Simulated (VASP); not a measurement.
# PbIF (P4/nmm) in VASP: a series of runs

PbIF is run at these levels: r2SCAN; tasks: single point.

All numbers are computed with VASP 6.6.1; they aren't measurements. Logs are shortened: lines on timing, memory, paths and dates and some standing lists are left out, and cuts for length are marked.

## Step 1: The cell of the first run

Symmetry: P4/nmm, No. 129, tetragonal system. The conventional cell has a = 4.217 Å, b = 4.217 Å, c = 9.359 Å, α = 90.00°, β = 90.00°, γ = 90.00°. Pb (site symmetry 4mm) has 4 F at 2.56 Å and 4 I at 3.38 Å within 3.4 Å. I (site symmetry 4mm) has 5 Pb at 3.38 to 4.48 Å and 4 F at 3.70 Å and 8 I at 4.22 to 4.44 Å within 4.5 Å. F (site symmetry -4m2) has 4 Pb at 2.56 Å and 4 F at 2.98 Å within 3.4 Å.

## Step 2: Single point, r2SCAN

Input file POSCAR:

```
PbIF
1.0
    4.2170930115      0.0000000000      0.0000000000
    0.0000000000      4.2170930115      0.0000000000
    0.0000000000      0.0000000000      9.3585385980
Pb I F
2 2 2
Direct
    0.5000000000      0.0000000000      0.1543417821
    0.0000000000      0.5000000000      0.8456582179
    0.5000000000      0.0000000000      0.6757218360
    0.0000000000      0.5000000000      0.3242781640
    0.0000000000      0.0000000000      0.0000000000
    0.5000000000      0.5000000000      0.0000000000
```

Input file INCAR.step1:

```
  PREC = Accurate
  ENCUT = 520
  ISMEAR = -1
  SIGMA = 0.02
  LREAL = False
  LASPH = True
  NELM = 60
  NBANDS = 37
  GGA = PE
  ALGO = Normal
  EDIFF = 1E-4
  LWAVE = True
  LCHARG = False
```

Input file INCAR.step2:

```
  PREC = Accurate
  ENCUT = 520
  EDIFF = 1E-6
  ISMEAR = -1
  SIGMA = 0.02
  LREAL = False
  LASPH = True
  NELM = 60
  ALGO = Normal
  ISIF = 2
  LWAVE = False
  LCHARG = False
  METAGGA = R2SCAN
  LMIXTAU = True
  NBANDS = 37
  ISTART = 1
```

Input file KPOINTS:

```
Automatic mesh
0
Gamma
  6 6 4
```

Potentials or basis: VASP PAW PBE potentials, release 64 (Pb_d, I, F).

The run is started by

```bash
$ cat potpaw_PBE.64/Pb_d/POTCAR potpaw_PBE.64/I/POTCAR potpaw_PBE.64/F/POTCAR > POTCAR
$ cp INCAR.step1 INCAR
$ mpirun -np 1 vasp_std > vasp.out
$ cp INCAR.step2 INCAR
$ mpirun -np 1 vasp_std > vasp.out
```

OUTCAR:

```text
PREC = Accurate
   ENCUT = 520
   EDIFF = 1E-6
   ISMEAR = -1
   LREAL = False
   LASPH = True
   NELM = 60
   ISIF = 2
   METAGGA = R2SCAN
   ISTART = 1

 ion  position               nearest neighbor table
   1  0.500  0.000  0.154-   5 2.56   6 2.56   6 2.56   5 2.56   4 3.38   4 3.38   4 3.38   4 3.38

   2  0.000  0.500  0.846-   5 2.56   6 2.56   5 2.56   6 2.56   3 3.38   3 3.38   3 3.38   3 3.38

   3  0.500  0.000  0.676-   2 3.38   2 3.38   2 3.38   2 3.38
   4  0.000  0.500  0.324-   1 3.38   1 3.38   1 3.38   1 3.38
   5  0.000  0.000  0.000-   1 2.56   2 2.56   2 2.56   1 2.56
   6  0.500  0.500  0.000-   1 2.56   2 2.56   1 2.56   2 2.56

  LATTYP: Found a simple tetragonal cell.
 ALAT       =     4.2170930115
 C/A-ratio  =     2.2191918870

  Lattice vectors:

 A1 = (   4.2170930115,   0.0000000000,   0.0000000000)
 A2 = (   0.0000000000,   4.2170930115,   0.0000000000)
 A3 = (   0.0000000000,   0.0000000000,   9.3585385980)

Analysis of symmetry for initial positions (statically):
=====================================================================
 Subroutine PRICEL returns:
 Original cell was already a primitive cell.

 Routine SETGRP: Setting up the symmetry group for a
 simple tetragonal supercell.

 Subroutine GETGRP returns: Found 16 space group operations
 (whereof  8 operations were pure point group operations)
 out of a pool of 16 trial point group operations.

The static configuration has the point symmetry D_2d.
 The point group associated with its full space group is D_4h.

Analysis of symmetry for dynamics (positions and initial velocities):
=====================================================================
 Subroutine PRICEL returns:
 Original cell was already a primitive cell.

 Routine SETGRP: Setting up the symmetry group for a
 simple tetragonal supercell.

 Subroutine GETGRP returns: Found 16 space group operations
 (whereof  8 operations were pure point group operations)
 out of a pool of 16 trial point group operations.

The dynamic configuration has the point symmetry D_2d.
 The point group associated with its full space group is D_4h.

 Subroutine INISYM returns: Found 16 space group operations
 (whereof  8 operations are pure point group operations),
 and found     1 'primitive' translations

----------------------------------------------------------------------------------------

                                     Primitive cell

  volume of cell :     166.4311

  direct lattice vectors                    reciprocal lattice vectors
     4.217093012  0.000000000  0.000000000     0.237130174  0.000000000  0.000000000
     0.000000000  4.217093012  0.000000000     0.000000000  0.237130174  0.000000000
     0.000000000  0.000000000  9.358538598     0.000000000  0.000000000  0.106854290

  length of vectors
     4.217093012  4.217093012  9.358538598     0.237130174  0.237130174  0.106854290

  position of ions in fractional coordinates (direct lattice)
     0.500000000  0.000000000  0.154341782
     0.000000000  0.500000000  0.845658218
     0.500000000  0.000000000  0.675721836
     0.000000000  0.500000000  0.324278164
     0.000000000  0.000000000  0.000000000
     0.500000000  0.500000000  0.000000000

  ion indices of the primitive-cell ions
   primitive index   ion index
                 1           1
                 2           2
                 3           3
                 4           4
                 5           5
                 6           6

----------------------------------------------------------------------------------------

 KPOINTS: Automatic mesh

Automatic generation of k-mesh.
 Grid dimensions read from file:
 generate k-points for:    6    6    4

 Generating k-lattice:

  Cartesian coordinates                     Fractional coordinates (reciprocal lattice)
     0.039521696  0.000000000  0.000000000     0.166666667  0.000000000  0.000000000
     0.000000000  0.039521696  0.000000000     0.000000000  0.166666667  0.000000000
     0.000000000  0.000000000  0.026713573     0.000000000  0.000000000  0.250000000

  Length of vectors
     0.039521696  0.039521696  0.026713573

  Shift w.r.t. Gamma in fractional coordinates (k-lattice)
     0.000000000  0.000000000  0.000000000

 Subroutine IBZKPT returns following result:
 ===========================================

 Found     30 irreducible k-points:

 Following reciprocal coordinates:
            Coordinates               Weight
  0.000000  0.000000  0.000000      1.000000
  0.166667  0.000000  0.000000      4.000000
  0.333333  0.000000  0.000000      4.000000
  0.500000  0.000000  0.000000      2.000000
  0.166667  0.166667  0.000000      4.000000
  0.333333  0.166667  0.000000      8.000000
[... 16 lines left out ...]
  0.333333  0.000000  0.500000      4.000000
  0.500000  0.000000  0.500000      2.000000
 [... further k-points ...]
   k-points           NKPTS =     30   k-points in BZ     NKDIM =     30   number of bands    NBANDS=     37
   number of dos      NEDOS =    301   number of ions     NIONS =      6
   total plane-waves  NPLWV =  71680
   dimension x,y,z NGX =    32 NGY =   32 NGZ =   70
   dimension x,y,z NGXF=    64 NGYF=   64 NGZF=  140
   ions per type =               2   2   2
   NGX,Y,Z   is equivalent  to a cutoff of  12.62, 12.62, 12.43 a.u.
   NGXF,Y,Z  is equivalent  to a cutoff of  25.23, 25.23, 24.87 a.u.
 SYSTEM =  unknown system
   PREC   = accura    normal or accurate (medium, high low for compatibility)
   ISTART =      1    job   : 0-new  1-cont  2-samecut
   ICHARG =      0    charge: 1-file 2-atom 10-const
   ISPIN  =      1    spin polarized calculation?
   LNONCOLLINEAR =      F non collinear calculations
   LSORBIT =      F    spin-orbit coupling
   LASPH  =      T    aspherical Exc in radial PAW
   ENCUT  =  520.0 eV  38.22 Ry    6.18 a.u.   7.84  7.84 17.40*2*pi/ulx,y,z
   NELM   =     60;   NELMIN=  2; NELMDL=  0     # of ELM steps
   EDIFF  = 0.1E-05   stopping-criterion for ELM
   LREAL  =      F    real-space projection
[... 7 lines left out ...]
   TEBEG  =    0.0;   TEEND  =   0.0 temperature during run
   PSTRESS=    0.0 pullay stress
   NELECT =      56.0000    total number of electrons
   NUPDOWN=      -1.0000    fix difference up-down
   EMIN   =  10.00;   EMAX   =-10.00  energy-range for DOS
   EFERMI =   0.00;   METHOD = LEGACY
   ISMEAR =    -1;   SIGMA  =   0.02  broadening in eV -4-tet -1-fermi 0-gaus
   EFERMI_NEDOS =   21; number of points for ismear=-14 and -15
   IALGO  =     38    algorithm
   IMIX   =      4    mixing-type and parameters
     AMIX     =   0.40;   BMIX     =  1.00
     AMIX_MAG =   1.60;   BMIX_MAG =  1.00
  volume/ion in A,a.u.               =      27.74       187.19
  Fermi-wavevector in a.u.,A,eV,Ry     =   1.138656  2.151749 17.640477  1.296538
  Thomas-Fermi vector in A             =   2.275361
   LORBIT       =      0    0 simple, 1 ext, 2 COOP (PROOUT), +10 PAW based schemes
   METAGGA = R2SCAN    functional components
   LHFCALC =     F    Hartree Fock is set to
   AEXX    =    0.0000 exact exchange contribution
   IVDW    =     0    specifies the selected vdW correction
   LEPSILON=     F    determine dielectric tensor
   LRPA    =     F    only Hartree local field effects (RPA)
 non-spin polarized calculation
  energy-cutoff  :      520.00
  volume of cell :      166.43
 maximum number of plane-waves:      4500
 NGX is ok and might be reduce to    32
   NGX = 15   NGY = 15   NGZ = 35

 number of electron      55.9999971 magnetization

 Free energy of the ion-electron system (eV)
  ---------------------------------------------------
  ext. energy  EPLUGINS =         0.00000000
  ---------------------------------------------------
  free energy    TOTEN  =      -177.89849539 eV

  energy without entropy =     -177.89849539  energy(sigma->0) =     -177.89849539

 E-fermi :   3.4145     XC(G=0):  -9.3719

 val. band max:        2.9550362833   @ k =   0.0000   0.0000   0.5000
 cond. band min:       5.3802787630   @ k =   0.0000   0.0000   0.5000
 fundamental gap:      2.4252424796
 Fermi energy:         3.4144898458

 k-point     1 :       0.0000    0.0000    0.0000
  band No.  band energies     occupation
      1     -21.0256      2.00000
      2     -20.6920      2.00000
      3     -13.6622      2.00000
      4     -13.6550      2.00000
      5     -13.6550      2.00000
      6     -13.6416      2.00000
[... 29 lines left out ...]
     36      10.2441      0.00000
     37      11.0296      0.00000

 k-point     2 :       0.1667    0.0000    0.0000
  band No.  band energies     occupation
      1     -21.0019      2.00000
      2     -20.7131      2.00000
      3     -13.6616      2.00000
      4     -13.6524      2.00000
      5     -13.6482      2.00000
      6     -13.6413      2.00000
[... 29 lines left out ...]
     36      10.9287      0.00000
     37      10.9315      0.00000

 k-point     3 :       0.3333    0.0000    0.0000
  band No.  band energies     occupation
      1     -20.9385      2.00000
      2     -20.7717      2.00000
      3     -13.6590      2.00000
      4     -13.6460      2.00000
      5     -13.6455      2.00000
      6     -13.6283      2.00000
[... 29 lines left out ...]
     36      11.3207      0.00000
     37      11.3325      0.00000

 k-point     4 :       0.5000    0.0000    0.0000
  band No.  band energies     occupation
      1     -20.8539      2.00000
      2     -20.8539      2.00000
      3     -13.6523      2.00000
      4     -13.6523      2.00000
      5     -13.6385      2.00000
      6     -13.6385      2.00000
[... 29 lines left out ...]
     36      10.5779      0.00000
     37      11.5696      0.00000
[... 683 lines left out ...]
      1     -21.0019      2.00000
      2     -20.7131      2.00000
      3     -13.6616      2.00000
      4     -13.6523      2.00000
      5     -13.6481      2.00000
      6     -13.6414      2.00000
[... 29 lines left out ...]
     36      10.8684      0.00000
     37      11.7527      0.00000

 k-point    23 :       0.3333    0.0000    0.5000
  band No.  band energies     occupation
      1     -20.9385      2.00000
      2     -20.7717      2.00000
      3     -13.6591      2.00000
      4     -13.6460      2.00000
      5     -13.6455      2.00000
      6     -13.6283      2.00000
[... 29 lines left out ...]
     36      11.4452      0.00000
     37      11.7630      0.00000

 k-point    24 :       0.5000    0.0000    0.5000
  band No.  band energies     occupation
      1     -20.8539      2.00000
      2     -20.8539      2.00000
      3     -13.6524      2.00000
      4     -13.6524      2.00000
      5     -13.6385      2.00000
      6     -13.6385      2.00000
[... 29 lines left out ...]
     36      11.0686      0.00000
     37      11.7946      0.00000

 [... further k-points ...]

------------------------ aborting loop because EDIFF is reached ----------------------------------------

  FORCE on cell =-STRESS in cart. coord.  units (eV):
  Direction    XX          YY          ZZ          XY          YZ          ZX
  --------------------------------------------------------------------------------------
  -------------------------------------------------------------------------------------
  Total       -0.0339085     -0.0339085     -0.0420157      0.0000000     -0.0000000      0.0000000
  in kB       -0.3264260     -0.3264260     -0.4044718      0.0000000     -0.0000000      0.0000000
  external PRESSURE =      -0.3524413 kB  Pullay stress =       0.0000000 kB

 VOLUME and BASIS-vectors are now :
 -----------------------------------------------------------------------------
  energy-cutoff  :      520.00
  volume of cell :      166.43
      direct lattice vectors                 reciprocal lattice vectors
     4.217093012  0.000000000  0.000000000     0.237130174  0.000000000  0.000000000
     0.000000000  4.217093012  0.000000000     0.000000000  0.237130174  0.000000000
     0.000000000  0.000000000  9.358538598     0.000000000  0.000000000  0.106854290

 POSITION                                       TOTAL-FORCE (eV/Angst)
 -----------------------------------------------------------------------------------
      2.10855      0.00000      1.44441        -0.000000      0.000000      0.022118
      0.00000      2.10855      7.91413         0.000000     -0.000000     -0.022118
      2.10855      0.00000      6.32377        -0.000000      0.000000     -0.001139
      0.00000      2.10855      3.03477         0.000000      0.000000      0.001139
      0.00000      0.00000      0.00000         0.000000     -0.000000      0.000000
      2.10855      2.10855      0.00000        -0.000000      0.000000      0.000000
 -----------------------------------------------------------------------------------
    total drift:                                0.000000     -0.000000      0.000000

  FREE ENERGIE OF THE ION-ELECTRON SYSTEM (eV)
  ---------------------------------------------------
  free  energy   TOTEN  =      -177.8984953907 eV

  energy  without entropy=     -177.8984953907  energy(sigma->0) =     -177.89849539
```

It took 4.9 min on 1 thread of Intel Xeon 6975P-C (Granite Rapids), shared host; peak memory 0.39 GiB.

What came out:

```yaml
Free_energy: -177.8985 eV
Pressure: 0.0 GPa
Largest_force: 0.022 eV/Å
Band_gap_on_the_k_mesh: 2.43 eV
```

Forces in eV/Å, atoms in the order of the input:
```
Pb   0.000  0.000  0.022
Pb   0.000  0.000 -0.022
I    0.000  0.000 -0.001
I    0.000  0.000  0.001
F    0.000  0.000  0.000
F    0.000  0.000  0.000
```

Levels at points of the mesh, in eV from the valence-band top:
| k point | band 24 | band 25 | band 26 | band 27 | band 28 | band 29 | band 30 | band 31 | band 32 | band 33 |
| --- | --- | --- | --- | --- | --- | --- | --- | --- | --- | --- |
| (0.00, 0.00, 0.00) | -0.77 | -0.77 | -0.65 | -0.65 | -0.24 | 2.64 | 3.99 | 5.69 | 5.69 | 6.00 |
| (0.50, 0.00, 0.00) | -1.41 | -0.59 | -0.59 | -0.21 | -0.21 | 4.11 | 4.11 | 4.78 | 4.78 | 5.32 |
| (0.50, 0.50, 0.00) | -2.62 | -1.82 | -1.82 | -0.71 | -0.71 | 3.49 | 3.49 | 4.33 | 4.33 | 5.58 |
| (0.00, 0.00, 0.50) | -0.89 | -0.89 | -0.52 | -0.52 | 0.00 | 2.43 | 3.92 | 5.52 | 5.52 | 6.15 |
| (0.50, 0.00, 0.50) | -1.31 | -0.70 | -0.70 | -0.22 | -0.22 | 4.11 | 4.11 | 4.78 | 4.78 | 5.20 |
| (0.50, 0.50, 0.50) | -2.31 | -2.17 | -2.17 | -0.76 | -0.76 | 4.04 | 4.04 | 4.24 | 4.24 | 4.86 |

Caveat: the PAW data sets were made with another functional, which shifts forces and pressure a little; spin-orbit coupling is left out, which moves the levels of the heavy elements. r2SCAN opens gaps a little over a GGA but as a rule still falls short of measured ones.

## Step 3: Single point, r2SCAN

Input file POSCAR:

```
PbIF
1.0
    4.2170930100      0.0000000000      0.0000000000
    0.0000000000      4.2170930100      0.0000000000
    0.0000000000      0.0000000000      9.3585386000
Pb I F
2 2 2
Direct
    0.5000000000      0.0000000000      0.1543417800
    0.0000000000      0.5000000000      0.8456582200
    0.5000000000      0.0000000000      0.6757218400
    0.0000000000      0.5000000000      0.3242781600
    0.0000000000      0.0000000000      0.0000000000
    0.5000000000      0.5000000000      0.0000000000
```

Input file INCAR.step1:

```
SYSTEM = PbIF
ALGO = Normal ; EDIFF = 1E-4
ENCUT = 520 ; GGA = PE
ISMEAR = -1 ; LASPH = .True.
LCHARG = .False. ; LREAL = .False.
LWAVE = .True. ; NBANDS = 37
NELM = 80 ; PREC = Accurate
SIGMA = 0.02
```

Input file INCAR.step2:

```
SYSTEM = PbIF
ALGO = Normal ; EDIFF = 1E-6
ENCUT = 520 ; ISIF = 2
ISMEAR = -1 ; ISTART = 1
LASPH = .True. ; LCHARG = .True.
LELF = .True. ; LMIXTAU = .True.
LREAL = .False. ; LVHAR = .True.
LWAVE = .False. ; METAGGA = R2SCAN
NBANDS = 37 ; NELM = 80
PREC = Accurate ; SIGMA = 0.02
```

Input file KPOINTS:

```
k-points
0
Gamma
  8 8 4
  0 0 0
```

Potentials or basis: VASP PAW PBE potentials, release 64 (Pb_d, I, F).

The run is started by

```bash
$ cat potpaw_PBE.64/Pb_d/POTCAR potpaw_PBE.64/I/POTCAR potpaw_PBE.64/F/POTCAR > POTCAR
$ cp INCAR.step1 INCAR
$ mpirun -np 1 vasp_std > vasp.out
$ cp INCAR.step2 INCAR
$ mpirun -np 1 vasp_std > vasp.out
```

Wall time 6.2 min (1 thread of Intel Xeon 6975P-C (Granite Rapids), shared host); peak memory 0.44 GiB.

The run converged. Its results:

```yaml
Free_energy: -177.8991 eV
Pressure: 0.0 GPa
Largest_force: 0.022 eV/Å
Band_gap_on_the_k_mesh: 2.43 eV
```

Forces on the atoms (eV/Å):
```
Pb   0.000  0.000  0.022
Pb   0.000  0.000 -0.022
I    0.000  0.000 -0.002
I    0.000  0.000  0.002
F    0.000  0.000  0.000
F    0.000  0.000  0.000
```

Levels at points of the mesh, in eV from the valence-band top:
```tsv
k point	band 24	band 25	band 26	band 27	band 28	band 29	band 30	band 31	band 32	band 33
(0.00, 0.00, 0.00)	-0.77	-0.77	-0.65	-0.65	-0.24	2.64	3.99	5.69	5.69	6.00
(0.50, 0.00, 0.00)	-1.41	-0.59	-0.59	-0.21	-0.21	4.11	4.11	4.78	4.78	5.32
(0.50, 0.50, 0.00)	-2.62	-1.82	-1.82	-0.71	-0.71	3.49	3.49	4.33	4.33	5.58
(0.00, 0.00, 0.50)	-0.89	-0.89	-0.52	-0.52	0.00	2.43	3.92	5.52	5.52	6.15
(0.50, 0.00, 0.50)	-1.31	-0.70	-0.70	-0.22	-0.22	4.11	4.11	4.78	4.78	5.20
(0.50, 0.50, 0.50)	-2.31	-2.17	-2.17	-0.76	-0.76	4.04	4.04	4.24	4.24	4.86
```

Caveat: the PAW data sets were made with another functional, which shifts forces and pressure a little; spin-orbit coupling is left out, which moves the levels of the heavy elements. r2SCAN opens gaps a little over a GGA but as a rule still falls short of measured ones.
